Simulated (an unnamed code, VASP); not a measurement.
# AlSi23O48 (Al_Si): VASP beside the unnamed code

One calculation is typed for both programs; each brings its own data sets. How far apart do they land? The cell is taken from a series of runs on this material, whose earlier steps may have relaxed, scaled, displaced or heated it; both programs get it as it stands.

Program: the unnamed code. Level of theory: plane waves, with VASP 6.6.1 beside it; r2SCAN. Results are calculated unless marked as measured.

### Step 1. Set-up

The cell holds 72 atoms: 23 Si, 48 O and 1 Al. Its edges and angles: a = 9.842 Å, b = 9.842 Å, c = 10.833 Å, α = 90.0°, β = 90.0°, γ = 120.0°. It derives from SiO2 (SiO2 (P3_121)). Nearest the centre at fractional (0.266, 0.266, 0.500): Al72 at 0.08 Å, O24 at 1.69 Å, O33 at 1.69 Å, O29 at 1.77 Å, O31 at 1.77 Å, Si2 at 3.08 Å, Si5 at 3.08 Å, Si11 at 3.14 Å.

As a file:

```xyz
72
Lattice="9.8422 0.0000 0.0000 -4.9211 8.5236 0.0000 0.0000 0.0000 10.8331" Properties=species:S:1:pos:R:3 pbc="T T T"
Si    1.3203    2.2822   10.8319
Si    8.6883    1.9723    3.5838
Si    2.3054    0.0130    1.8128
Si   -1.1385    2.0054    9.0184
Si   -2.6300    8.5117    7.2501
Si   -1.1712    6.5243    0.0096
Si    6.2204    6.2683    3.6051
Si   -0.1529    4.2608    1.8088
Si   -1.1855    6.5519    5.4305
Si    6.2219    6.2148    9.0306
Si   -0.2107    4.3202    7.2398
Si    6.2394    2.2516   10.8218
Si    3.8448    1.9767    3.5898
Si    2.2705    8.4978    1.8009
Si    6.2652    2.2470    5.4028
Si    3.7719    1.9951    9.0239
Si    2.3217    8.5204    7.2282
Si    3.7552    6.5045    0.0003
Si    1.2777    6.2529    3.6331
Si    4.8011    4.2523    1.7828
Si    3.7567    6.5055    5.4157
Si    1.2839    6.2806    9.0490
Si    4.7732    4.2308    7.1986
O     0.3331    1.7254    4.1443
O     0.7969    3.6658    0.6449
O    -1.0948    3.0976    2.4188
O     1.3835    1.1688    1.1684
O     3.2737    0.5997    2.9645
O     2.9333    2.5411    4.7758
O     0.3247    1.7860    9.6601
O     0.7305    3.8140    6.0514
O    -1.1178    3.1369    7.8658
O     1.3348    1.1572    6.6972
O     3.2394    0.5952    8.4153
O     2.7816    2.5181   10.1889
O    -2.1633    6.0369    4.2519
O    -1.7122    7.9066    0.6294
O    -3.5621    7.3960    2.4496
O    -1.0882    5.4130    1.1811
O     0.7554    4.8632    3.0001
O     0.2860    6.7626    4.8043
O    -2.1648    5.9845    9.6870
O    -1.7081    7.9514    6.0422
O    -3.5299    7.3237    7.8606
O    -1.1759    5.4749    6.6406
O     0.7090    4.9062    8.4386
O     0.2884    6.7992   10.2124
O     5.3242    1.7148    4.1961
O     5.7467    3.6539    0.6167
O     3.8993    3.0652    2.3912
O     6.2680    1.1238    1.1475
O     8.1103    0.5998    2.9718
O     7.7364    2.4939    4.7860
O     5.2383    1.7657    9.6495
O     5.7125    3.6268    6.0287
O     3.8319    3.0825    7.8311
O     6.3116    1.1431    6.5814
O     8.1902    0.6149    8.3817
O     7.7082    2.4717   10.2033
O     2.7463    6.0212    4.2527
O     3.2250    7.8813    0.6500
O     1.3337    7.3540    2.4466
O     3.8364    5.3814    1.1586
O     5.7182    4.8800    2.9547
O     5.2117    6.7505    4.7688
O     2.7416    6.0080    9.6775
O     3.2439    7.8880    6.0648
O     1.3721    7.3908    7.8796
O     3.8379    5.3854    6.5764
O     5.6970    4.8334    8.3846
O     5.2107    6.7367   10.1798
Al    1.3479    2.3358    5.4183
```

### Step 2. The unnamed code: single point, r2SCAN

The unnamed code runs on its PAW soft_1 files.

With cell and atoms fixed, the geometry can't cause a difference; cores, projectors, grids and the points listed under the comparison can.

Contents of input.yaml:

```yaml
crystal:
  checkpoint: "../q0_M1.relax.run"
  host: checkpoint
basis:
  ecutwfc: 500
  xc_grid: 2
hamiltonian:
  xc: r2scan
  pseudopotentials: { kind: paw, paw: { folder: soft_1 } }
kpoints:
  mp_grid: { grid: [2, 2, 2], shift: [0.5, 0.5, 0.5] }
magnetization:
  spin_polarized: true
  initial_magnetization: 1
  spin_locking: { lock_magnetization: hard }
scf:
  occupations: { method: fermi_dirac, width: 0.01 }
  max_iter: 60
output:
  forces: true
  eigenvalues: true
  charged_corrections:
    epsilon: [2.49, 2.49, 2.52]
    static_epsilon: [4.64, 4.64, 4.86]
    defect_position: [0.265514, 0.265514, 0.5]
  eigenstates: { localisation: true }
  populations: true
  efg: {}
checkpoint:
  read: "../q0_M1.relax.run"
  write: "../q0_M1.point.run"
  compress: false
  write_wavefunctions: false
  write_every: 100000
```

The run is started by

```sh
$ dft run input.yaml --threads 8 --pin off --max-ram 22609MiB --backend cpu --events-out ev --progress --plain --runs-dir out
```

Numbers of over 12 decimals in the logs are rounded to 6 here.

Log:

```text
Warning: This run holds its total moment fixed (magnetization.spin_locking.lock_magnetization: hard) and mixes its density by anderson or broyden (scf.mixing.algorithm, typed or taken by auto). Slabs with a fixed moment have converged under broyden above another state at the same moment, at the default mixing steps and at smaller ones, and under scf.lower_state_search: standard, light or off a state that such a mixer [...]
crystal.checkpoint: the structure is that of <dir>, a `relax` run, at its step 8: its result, under r2scan at a charge of 0 e; 72 atoms read, 0 with a starting moment; crystal.structure_sha256 for this input is
Engine: dft, aarch64-unknown-linux-gnu
Pseudopotentials: kind: paw
Pseudopotential: Si, paw, valence charge 4, recommended cutoff 500 eV (meta_gga), soft_1/Si.paw
Pseudopotential: O, paw, valence charge 6, recommended cutoff 500 eV (meta_gga), soft_1/O.paw
Pseudopotential: Al, paw, valence charge 3, recommended cutoff 500 eV (meta_gga), soft_1/Al.paw
Functional definition: r2SCAN
  parameter k0 = 0.174
  parameter k1 = 0.065
  parameter a1 = 4.9479
  exchange = r2scan_x(k0 = k0, k1 = k1, a1 = a1)
  correlation = r2scan_c
Crystal: 72 atoms, lattice volume = 908.797 Å³
Basis set: ecut = 500 eV, 23025 PW (Γ), exchange–correlation on 144×144×160 points (8 copies of the dense FFT grid, shifted against one another)
Bands: 264, of which v1, the nominal top of the filled ones, is band 192 counted from 1 (191 counted from 0)
Symmetry: 1 space group operations
Space group: P1 (ITA 1), of the structure as read, at distance tolerance 9.7e-5 Å
Magnetic group: BNS 1.1 (UNI 1), of the structure as read, at distance tolerance 9.7e-5 Å
k-points: 4 of 8 (time reversal used)
Non-local potential: Si, projectors of the file, l = 0: 2, l = 1: 2, l = 2: 1
Non-local potential: O, projectors of the file, l = 0: 2, l = 1: 2, l = 2: 1
Non-local potential: Al, projectors of the file, l = 0: 2, l = 1: 2, l = 2: 1
PAW form: soft (Blöchl's): semilocal exchange-correlation on the pseudo side does not see the compensation charge
PAW frozen core: Si, regenerated for the run's functional (the file was generated under x = pbe(κ = 0.804, μ = 0.219515), c = pbe(β = 0.066725))
PAW frozen core: O, regenerated for the run's functional (the file was generated under x = pbe(κ = 0.804, μ = 0.219515), c = pbe(β = 0.066725))
PAW frozen core: Al, regenerated for the run's functional (the file was generated under x = pbe(κ = 0.804, μ = 0.219515), c = pbe(β = 0.066725))
PAW one-centre angular grid: Si, 302 points (default); XC on 160 Gauss nodes
PAW one-centre angular grid: O, 302 points (default); XC on 160 Gauss nodes
PAW one-centre angular grid: Al, 302 points (default); XC on 160 Gauss nodes
Initial density: read from a saved state, or passed on in memory by an earlier SCF of this step, an earlier step, the calling program or the single point that the run made first
Stability of the state it starts from, as read at its close in the collinear treatment: not read, because the mixer in use, unlike msr1, does not test its closes by its own steps (another_mixer); its run was given moments
Starting moments: Σ|m| = 1 μB on 72 of 72 sites; this step starts from the density that it was given
Initial wavefunctions: pseudopotential atomic-orbital guess — the wavefunctions supplied were not used: k-point sampling differs
Functional: x = r2scan, c = r2scan; τ floored in thin density (d = 2e-4 eV/Å³)
iter 1 solved again at ethr=3.94e-7 eV; its pass at ethr=3.10e-3 eV (dr2=1.51e-3 eV) is discarded
SCF iter   1: F=—  HF=-42620.918065 eV  |F-HF|=—  |Δ(HF+E_count)|=         —  Δρ=2.21e-4 (↑3.91e-5 ↓2.21e-4)  dr2=5.11e-4  dr2_τ=8.42e-6  dr2_m=9.80e-5  M=1.000 μB ∫|m|=1.159 μB  β_m=1.20  ethr=3.94e-7  ⟨swp⟩=9.1  Hψ=17611  notcnv=0
preconditioner: auto → Resta (q_TF=auto, 2.362 Å⁻¹)  ε∞=2.8  [insulator: Δε(μ)=0.167 eV  Ē_g=17.956 eV  σ=0.010 eV  W_gap=1.00  n_scr=212 (ndim 8)  ℏωp=24.1 eV  f_vac=0.109  D(μ)=0.03/eV (n_scr^D=0)  ε∞_Penn≈2.8]
spin=Collinear: Resta preconditioning applied to the charge; magnetization (m = ρ↑ − ρ↓) channel mixes plain (no charge-response kernel on spin).
SCF iter   2: F=—  HF=-42620.918018 eV  |F-HF|=—  |Δ(HF+E_count)|=   4.71e-5  Δρ=7.71e-5 (↑7.15e-5 ↓7.71e-5)  dr2=1.97e-4  dr2_τ=1.19e-6  dr2_m=1.94e-6  M=1.000 μB ∫|m|=1.158 μB  β_m=1.20  ethr=1.33e-7  ⟨swp⟩=2.6  Hψ=3555  notcnv=0  κ⁻¹=1.0e0(r=1)
[...]
k-point 2 ↑: bands = [... 188 lower, 1.8611, 1.8709, 1.8930, 1.9741, 8.9888, 10.0088, 10.4369, 10.9417, ... 68 higher]
  k-point 3 ↓: bands = [... 188 lower, 1.9171, 2.0195, 2.0976, 2.2757, 8.9960, 10.0335, 10.4578, 10.9589, ... 68 higher]
--- Löwdin populations: 72 sites ---
  site symbol       q [e]    m [muB]
     0     Si      2.1973    -0.0004
     1     Si      2.2053    -0.0109
     2     Si      2.1978    -0.0004
     3      O      6.7414     0.2442
     4      O      6.7895     0.0023
     5      O      6.7737     0.0434
     6      O      6.7889     0.0032
     7      O      6.7888     0.0025
     8      O      6.7903     0.1509
     9     Al      1.5491    -0.0275
    10     Si      2.1977    -0.0004
    11     Si      2.2054    -0.0108
    12      O      6.7888     0.0032
    13      O      6.7920     0.1471
    14      O      6.7889     0.0026
    15      O      6.7421     0.2430
    16      O      6.7738     0.0428
    17      O      6.7895     0.0022
    18     Si      2.1994    -0.0006
    19     Si      2.1982    -0.0002
    20     Si      2.1972    -0.0020
    21      O      6.7906     0.0020
    22      O      6.7917     0.0015
    23      O      6.7907     0.0009
[...]
64     Si      2.1994    -0.0012
    65     Si      2.1967    -0.0004
    66      O      6.7911     0.0006
    67      O      6.7912     0.0006
    68      O      6.7908     0.0013
    69      O      6.7889     0.0013
    70      O      6.7902     0.0014
    71      O      6.7912     0.0004
  spilling = 0.013377 (of n_electrons = 383.000000)
```

Wall time 3.6 min (8 threads of Arm Neoverse V2, shared host); peak memory 10 GiB.

### Step 3. VASP: single point, r2SCAN

The same cell, functional, mesh and smearing now go to VASP, with its own data sets.

Lines of VASP's logs that name or quote its potential files are left out.

Contents of INCAR:

```
SYSTEM = AlSi23O48
PREC = Accurate
ENCUT = 580
EDIFF = 1E-06
NELM = 200
ISMEAR = -1
SIGMA = 0.01
LREAL = Auto
ALGO = Normal
METAGGA = R2SCAN
LASPH = .TRUE.
NBANDS = 241
ISPIN = 2
MAGMOM = -0 -0 -0 -0 -0 -0 -0 -0 -0 0 -0 -0 -0 0 -0 -0 -0 -0 -0 -0 -0 -0 -0 0.18 0 0.03 0 0 0.11 0 0.11 0 0.18 0.03 0 0 0 0 0 0 0 0 0.01 0.01 0.02 0.02 0.01 0.02 0.01 0.02 0 0.01 0.01 0 0 0 0 0 0 0 0 0 0 0 0 0 0 0 0 0 0 -0
LORBIT = 11
LWAVE = .FALSE.
LCHARG = .FALSE.
ISIF = 2
ISYM = 0
NUPDOWN = 1
GGA_COMPAT = .FALSE.
LMIXTAU = .TRUE.
```

Contents of POSCAR:

```
AlSi23O48
1.0
    9.8422041343      0.0000000000      0.0000000000
   -4.9211020672      8.5235988096      0.0000000000
    0.0000000000      0.0000000000     10.8330695259
Si O Al
23 48 1
Direct
    0.2680186641      0.2677499438      0.9998910118
    0.9984560345      0.2313902059      0.3308243906
    0.2350001445      0.0015243169      0.1673357074
    0.0019626502      0.2352760174      0.8324855579
    0.2320820395      0.9986021244      0.6692526871
    0.2637249316      0.7654362154      0.0008843758
    0.9997138961      0.7354012113      0.3327881395
    0.2344118273      0.4998856490      0.1669656537
    0.2638886916      0.7686756334      0.5012882963
    0.9967245763      0.7291281053      0.8336154647
    0.2320208826      0.5068535703      0.6683096843
    0.7660233248      0.2641602004      0.9989607812
    0.5066027273      0.2319074899      0.3313747093
    0.7291689490      0.9969675814      0.1662438730
    0.7683703748      0.2636208287      0.4987292489
    0.5002713378      0.2340647037      0.8329999785
    0.7357018661      0.9996216003      0.6672374857
    0.7631031076      0.7631162023      0.0000269406
    0.4966194605      0.7336003345      0.3353746962
    0.7372490720      0.4988879335      0.1645724379
    0.7633092186      0.7632332290      0.4999186035
    0.4988745043      0.7368497590      0.8353089253
    0.7331611259      0.4963685801      0.6645008973
    0.1350537619      0.2024241868      0.3825566978
    0.2960042287      0.4300710141      0.0595303158
    0.0704737461      0.3634193047      0.2232820360
    0.2091334484      0.1371270576      0.1078512446
    0.3677920942      0.0703528837      0.2736516872
    0.4470986111      0.2981239291      0.4408534998
    0.1377567586      0.2095380159      0.8917243396
    0.2979489423      0.4474599576      0.5586017845
    0.0704420237      0.3680271005      0.7260884397
    0.2035025207      0.1357614176      0.6182177183
    0.3640515439      0.0698271506      0.7768171824
    0.4303395428      0.2954302508      0.9405344575
    0.1343379155      0.7082627475      0.3924899975
    0.2898390409      0.9276075663      0.0580954329
    0.0719392041      0.8677121985      0.2261251696
    0.2069660927      0.6350558550      0.1090297125
    0.3620327763      0.5705541755      0.2769345093
    0.4257574914      0.7933994792      0.4434872157
    0.1311007551      0.7021088815      0.8942060177
    0.2928847558      0.9328719894      0.5577570865
    0.0709675690      0.8592293638      0.7256072745
    0.2016872809      0.6423183722      0.6129935588
    0.3598352821      0.5755997212      0.7789664709
    0.4281437804      0.7976906016      0.9427088938
    0.6415416365      0.2011803428      0.3873386390
    0.7982228002      0.4286832765      0.0569229460
    0.5759855126      0.3596123852      0.2207348738
    0.7027784700      0.1318490409      0.1059210981
    0.8592223807      0.0703700718      0.2743223199
    0.9323406773      0.2925881484      0.4417972297
    0.6358013743      0.2071511806      0.8907489909
    0.7931583905      0.4254997018      0.5565086703
    0.5701584908      0.3616416417      0.7228865632
    0.7083383822      0.1341138549      0.6075258519
    0.8682193556      0.0721435422      0.7737152593
    0.9281641630      0.2899785382      0.9418646207
    0.6322388268      0.7064121020      0.3925688596
    0.7899930081      0.9246465951      0.0600020929
    0.5668988410      0.8627862873      0.2258462568
    0.7054671404      0.6313540547      0.1069515150
    0.8672573619      0.5725314975      0.2727487596
    0.9255083484      0.7919737631      0.4402032015
    0.6309889571      0.7048673038      0.8933306231
    0.7923028968      0.9254262558      0.5598450585
    0.5729581264      0.8670937283      0.7273632357
    0.7058537250      0.6318193634      0.6070657391
    0.8623657989      0.5670617837      0.7739787184
    0.9246054532      0.7903608661      0.9396966756
    0.2739728943      0.2740358299      0.5001624848
```

Contents of KPOINTS:

```
Points of the shifted mesh
8
Reciprocal
 0.2500000000  0.2500000000  0.2500000000 1
 0.2500000000  0.2500000000  0.7500000000 1
 0.2500000000  0.7500000000  0.2500000000 1
 0.2500000000  0.7500000000  0.7500000000 1
 0.7500000000  0.2500000000  0.2500000000 1
 0.7500000000  0.2500000000  0.7500000000 1
 0.7500000000  0.7500000000  0.2500000000 1
 0.7500000000  0.7500000000  0.7500000000 1
```

PAW data sets: Si, O and Al (PBE family, release 64).

The run is started by

```sh
$ export OMP_NUM_THREADS=3
$ mpirun -np 1 vasp_std
```

Log:

```text
[banner, memory and clock lines left out]
running    1 mpi-ranks, on    1 nodes
[...]
Offloading initialized ...    1 GPUs detected
[...]
|                                                                             |
|               ----> ADVICE to this user running VASP <----                  |
|                                                                             |
|     You enforced a specific xc type in the INCAR file but a different       |
|     [... a line on the potential file left out ...]
|     I HOPE YOU KNOW WHAT YOU ARE DOING!                                     |
|                                                                             |

 LDA part: xc-table for (None), standard interpolation
 POSCAR, INCAR and KPOINTS ok, starting setup
[...]
entering main loop
       N       E                     dE             d eps       ncg     rms          rms(c)
DAV:   1     0.244119816773E+04    0.24412E+04   -0.21812E+05  7792   0.164E+03
DAV:   2    -0.678568060155E+03   -0.31198E+04   -0.30490E+04  9216   0.363E+02
DAV:   3    -0.895301549531E+03   -0.21673E+03   -0.21541E+03  9200   0.100E+02
DAV:   4    -0.898749531031E+03   -0.34480E+01   -0.34360E+01  9152   0.135E+01
[...]
DAV:  19    -0.710825286987E+03   -0.33585E-05   -0.33977E-05  9192   0.151E-02    0.262E-02
DAV:  20    -0.710825289297E+03   -0.23103E-05   -0.17941E-05  8608   0.111E-02    0.171E-02
DAV:  21    -0.710825289823E+03   -0.52588E-06   -0.95115E-06  7824   0.709E-03
   1 F= -.71082529E+03 E0= -.71082527E+03  d E =-.302030E-04  mag=     1.0000
```

From OUTCAR (step 3):

```text
  FREE ENERGIE OF THE ION-ELECTRON SYSTEM (eV)
  ---------------------------------------------------
  free  energy   TOTEN  =      -710.8252898233 eV

  energy  without entropy=     -710.8252596202  energy(sigma->0) =     -710.82527472

 magnetization (x)
# of ion       s       p       d       tot
------------------------------------------
    1       -0.000  -0.000   0.000  -0.000
    2       -0.002  -0.004   0.000  -0.005
    3       -0.000  -0.000   0.000  -0.000
    4       -0.000  -0.000   0.000  -0.000
    5       -0.002  -0.004   0.000  -0.005
    6       -0.000  -0.000   0.000  -0.000
    7       -0.000  -0.000   0.000  -0.000
    8       -0.000  -0.000   0.000  -0.001
    9       -0.000  -0.001   0.000  -0.001
   10        0.000   0.000   0.000   0.000
   11       -0.001  -0.003   0.000  -0.004
   12       -0.000  -0.000   0.000  -0.000
   13       -0.001  -0.003   0.000  -0.004
[...]
--------------------------------------------------
tot          0.006   0.852   0.000   0.859

[... 2 further parts left out ...]
[key lines of the parts left out:]
E-fermi :   0.7867
```

The run ends at a pressure of 0.32 GPa, with forces up to 0.075 eV/Å.

### Step 4. Comparison

Known differences besides the potentials themselves: VASP starts from the moments at which the unnamed code ended; VASP keeps PBE cores, the unnamed code makes them for the functional; the cutoff is 500 eV in the unnamed code and 580 eV in VASP (PREC = Accurate, projectors in real space); site moments are counted in spheres of each program's own size. Total energies have different zeros and are not compared.

Both answers:

```csv
quantity,unnamed code,VASP,difference
"total moment, fixed by the input (μB)",1.00,1.00,0.00
moment on O24 (μB),0.18,0.20,-0.02
moment on O33 (μB),0.18,0.20,-0.02
moment on O29 (μB),0.11,0.12,-0.01
moment on O31 (μB),0.11,0.12,-0.01
```

The largest component of a force difference here is 52 meV/Å.

### Step 5. Results

- difference in moment on O24 (single point, r2SCAN): -0.019 μB
- r.m.s. force difference (single point, r2SCAN): 12 meV/Å

What this shows: The r.m.s. force difference is 12 meV/Å (single point, r2SCAN), at about the 12 meV/Å picked in this series as the mark of a large difference. Such differences can come from data sets, numerical settings and the points named under the comparisons, not from the functional's error against experiment.

[Lines on the potential files, build, host, timing and source positions are cut from VASP's logs without a mark.]

[Logs are printed without paths, hosts, clocks, repeated set-up lines and the standing remarks that a program may print on its own settings, such as how far it seeks lower states.]

[Hosts, paths, dates, database ids (printed as entryN), source tags and the programs' standing remarks are cut or masked in the printed files.]

[VASP runs that did not converge can be left out without a line of their own.]
